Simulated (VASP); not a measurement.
# InP (R3m) in VASP: notebook, part 2 of 2

VASP 6.6.1. Earlier steps stand in the parts before.

## 4. Single point, r2SCAN (biaxial strain +1%)

Input file POSCAR:

```
InP
1.0
   -2.0928981866     -1.2083353331      3.3622202243
    2.0928981866     -1.2083353331      3.3622202243
    0.0000000000      2.4166706612      3.3622202261
In P
1 1
Direct
    0.0009455488      0.0009455488      0.0009455488
    0.7490544512      0.7490544512      0.7490544512
```

Input file INCAR.step1:

```
SYSTEM = InP
PREC = Accurate ; ENCUT = 520
ISMEAR = 0 ; SIGMA = 0.01
LREAL = .False. ; LASPH = .True.
NELM = 80 ; NBANDS = 16
GGA = PE ; ALGO = Normal
EDIFF = 1E-4 ; LWAVE = .True.
LCHARG = .False. ; LUSENCCL = .False.
```

Input file INCAR.step2:

```
SYSTEM = InP
PREC = Accurate ; ENCUT = 520
EDIFF = 1E-6 ; ISMEAR = 0
SIGMA = 0.01 ; LREAL = .False.
LASPH = .True. ; NELM = 80
ALGO = Normal ; ISIF = 2
LWAVE = .False. ; LCHARG = .True.
METAGGA = R2SCAN ; LMIXTAU = .True.
LELF = .True. ; LVHAR = .True.
NBANDS = 16 ; ISTART = 1
LUSENCCL = .False.
```

Input file KPOINTS:

```
Automatic mesh
0
Gamma
  6 6 6
  0 0 0
```

Potentials or basis: VASP PAW PBE potentials, release 64 (In_d, P).

On the command line:

```console
$ cat potpaw_PBE.64/In_d/POTCAR potpaw_PBE.64/P/POTCAR > POTCAR
$ cp INCAR.step1 INCAR
$ mpirun -np 1 vasp_std > vasp.out
$ cp INCAR.step2 INCAR
$ mpirun -np 1 vasp_std > vasp.out
```

OUTCAR:

```text
SYSTEM = InP
   PREC = Accurate
   ENCUT = 520
   EDIFF = 1E-6
   ISMEAR = 0
   LREAL = .False.
   LASPH = .True.
   NELM = 80
   ISIF = 2
   METAGGA = R2SCAN
   ISTART = 1

 ion  position               nearest neighbor table
   1  0.001  0.001  0.001-   2 2.54   2 2.55   2 2.55   2 2.55
   2  0.749  0.749  0.749-   1 2.54   1 2.55   1 2.55   1 2.55

  LATTYP: Found a trigonal (rhomboedric) cell.
 ALAT       =     4.1406306203
 COS(alpha) =     0.4890325678

  Lattice vectors:

 A1 = (  -2.0928981866,  -1.2083353331,   3.3622202243)
 A2 = (   2.0928981866,  -1.2083353331,   3.3622202243)
 A3 = (   0.0000000000,   2.4166706612,   3.3622202261)

Analysis of symmetry for initial positions (statically):
=====================================================================
 Subroutine PRICEL returns:
 Original cell was already a primitive cell.

 Routine SETGRP: Setting up the symmetry group for a
 trigonal (rhombohedral) supercell.

 Subroutine GETGRP returns: Found  6 space group operations
 (whereof  6 operations were pure point group operations)
 out of a pool of 12 trial point group operations.

The static configuration has the point symmetry C_3v.

Analysis of symmetry for dynamics (positions and initial velocities):
=====================================================================
 Subroutine PRICEL returns:
 Original cell was already a primitive cell.

 Routine SETGRP: Setting up the symmetry group for a
 trigonal (rhombohedral) supercell.

 Subroutine GETGRP returns: Found  6 space group operations
 (whereof  6 operations were pure point group operations)
 out of a pool of 12 trial point group operations.

The dynamic configuration has the point symmetry C_3v.

 Subroutine INISYM returns: Found  6 space group operations
 (whereof  6 operations are pure point group operations),
 and found     1 'primitive' translations

----------------------------------------------------------------------------------------

[... 107 lines left out ...]
   ISMEAR =     0;   SIGMA  =   0.01  broadening in eV -4-tet -1-fermi 0-gaus
   EFERMI_NEDOS =   21; number of points for ismear=-14 and -15
   IALGO  =     38    algorithm
   IMIX   =      4    mixing-type and parameters
     AMIX     =   0.40;   BMIX     =  1.00
     AMIX_MAG =   1.60;   BMIX_MAG =  1.00
  volume/ion in A,a.u.               =      25.51       172.14
  Fermi-wavevector in a.u.,A,eV,Ry     =   1.156808  2.186050 18.207386  1.338205
  Thomas-Fermi vector in A             =   2.293425
   LORBIT       =      0    0 simple, 1 ext, 2 COOP (PROOUT), +10 PAW based schemes
   METAGGA = R2SCAN    functional components
   LHFCALC =     F    Hartree Fock is set to
   AEXX    =    0.0000 exact exchange contribution
   IVDW    =     0    specifies the selected vdW correction
   LEPSILON=     F    determine dielectric tensor
   LRPA    =     F    only Hartree local field effects (RPA)
 non-spin polarized calculation
 Gauss-broadening in eV      SIGMA  =   0.01
  energy-cutoff  :      520.00
  volume of cell :       51.02
 maximum number of plane-waves:      1390
   NGX = 15   NGY = 15   NGZ = 15

 number of electron      18.0000005 magnetization

 Free energy of the ion-electron system (eV)
  ---------------------------------------------------
  ext. energy  EPLUGINS =         0.00000000
  ---------------------------------------------------
  free energy    TOTEN  =       -32.28487408 eV

  energy without entropy =      -32.28487408  energy(sigma->0) =      -32.28487408

 E-fermi :   5.0548     XC(G=0):  -9.8170

 val. band max:        4.9402794697   @ k =   0.0000   0.0000   0.0000
 cond. band min:       5.9511650377   @ k =   0.0000   0.0000   0.0000
 fundamental gap:      1.0108855680
 Fermi energy:         5.0547965426

 k-point     1 :       0.0000    0.0000    0.0000
  band No.  band energies     occupation
      1      -9.7676      2.00000
      2      -9.7657      2.00000
      3      -9.7657      2.00000
      4      -9.5946      2.00000
      5      -9.5946      2.00000
      6      -7.0359      2.00000
[... 433 lines left out ...]
      3      -9.6636      2.00000
      4      -9.6248      2.00000
      5      -9.5719      2.00000
      6      -4.5543      2.00000
[... 8 lines left out ...]
     15      16.6754      0.00000
     16      17.4848      0.00000

 [... further k-points ...]
[... 5 lines left out ...]
  --------------------------------------------------------------------------------------
  -------------------------------------------------------------------------------------
  Total        0.0231697      0.0231697      0.5012740      0.0000000     -0.0000000      0.0000000
  in kB        0.7276414      0.7276414     15.7424656      0.0000000     -0.0000000      0.0000000
  external PRESSURE =       5.7325828 kB  Pullay stress =       0.0000000 kB

 VOLUME and BASIS-vectors are now :
 -----------------------------------------------------------------------------
  energy-cutoff  :      520.00
  volume of cell :       51.02
      direct lattice vectors                 reciprocal lattice vectors
    -2.092898187 -1.208335333  3.362220224    -0.238903165 -0.137930806  0.099140839
     2.092898187 -1.208335333  3.362220224     0.238903165 -0.137930806  0.099140839
     0.000000000  2.416670661  3.362220226     0.000000000  0.275861613  0.099140839

 POSITION                                       TOTAL-FORCE (eV/Angst)
 -----------------------------------------------------------------------------------
      0.00000     -0.00000      0.00954         0.000000      0.000000     -0.001535
      0.00000     -0.00000      7.55546         0.000000     -0.000000      0.001535
 -----------------------------------------------------------------------------------
    total drift:                               -0.000000     -0.000000     -0.000407

  FREE ENERGIE OF THE ION-ELECTRON SYSTEM (eV)
  ---------------------------------------------------
  free  energy   TOTEN  =       -32.2848740831 eV

  energy  without entropy=      -32.2848740831  energy(sigma->0) =      -32.28487408
```

Run time: 92 s. Hardware: 1 × NVIDIA H100 80GB with 1 thread of AMD EPYC 7R13 (Zen 3), shared host; peak memory 1.2 GiB.

What came out:

| Item | Value |
| --- | --- |
| Free energy | -32.2849 eV |
| Pressure | 0.6 GPa |
| Band gap on the k mesh | 1.01 eV, direct |

Stress tensor (GPa, compression positive):
```
0.07 0.00 0.00
0.00 0.07 0.00
0.00 0.00 1.57
```

Caveat: the PAW data sets were made with another functional, which shifts forces and pressure a little; spin-orbit coupling is left out, which moves the levels of the heavy elements.

## 5. The runs side by side

```tsv
cell	gap on the mesh (eV)	pressure (GPa)
biaxial strain -2%	1.20	3.7
biaxial strain -0.5%	1.18	2.1
biaxial strain +1%	1.01	0.6
```

Alike in all rows: task single point; level r2SCAN; potentials or basis VASP PAW PBE potentials, release 64 (In_d, P); no spin polarisation; k mesh 6 × 6 × 6; cutoff (eV) 520; smearing gaussian 0.01 eV.

Caveats: the PAW data sets were made with another functional, which shifts forces and pressure a little; spin-orbit coupling is left out, which moves the levels of the heavy elements.

Absolute energies hang on the potentials; compare differences alone.
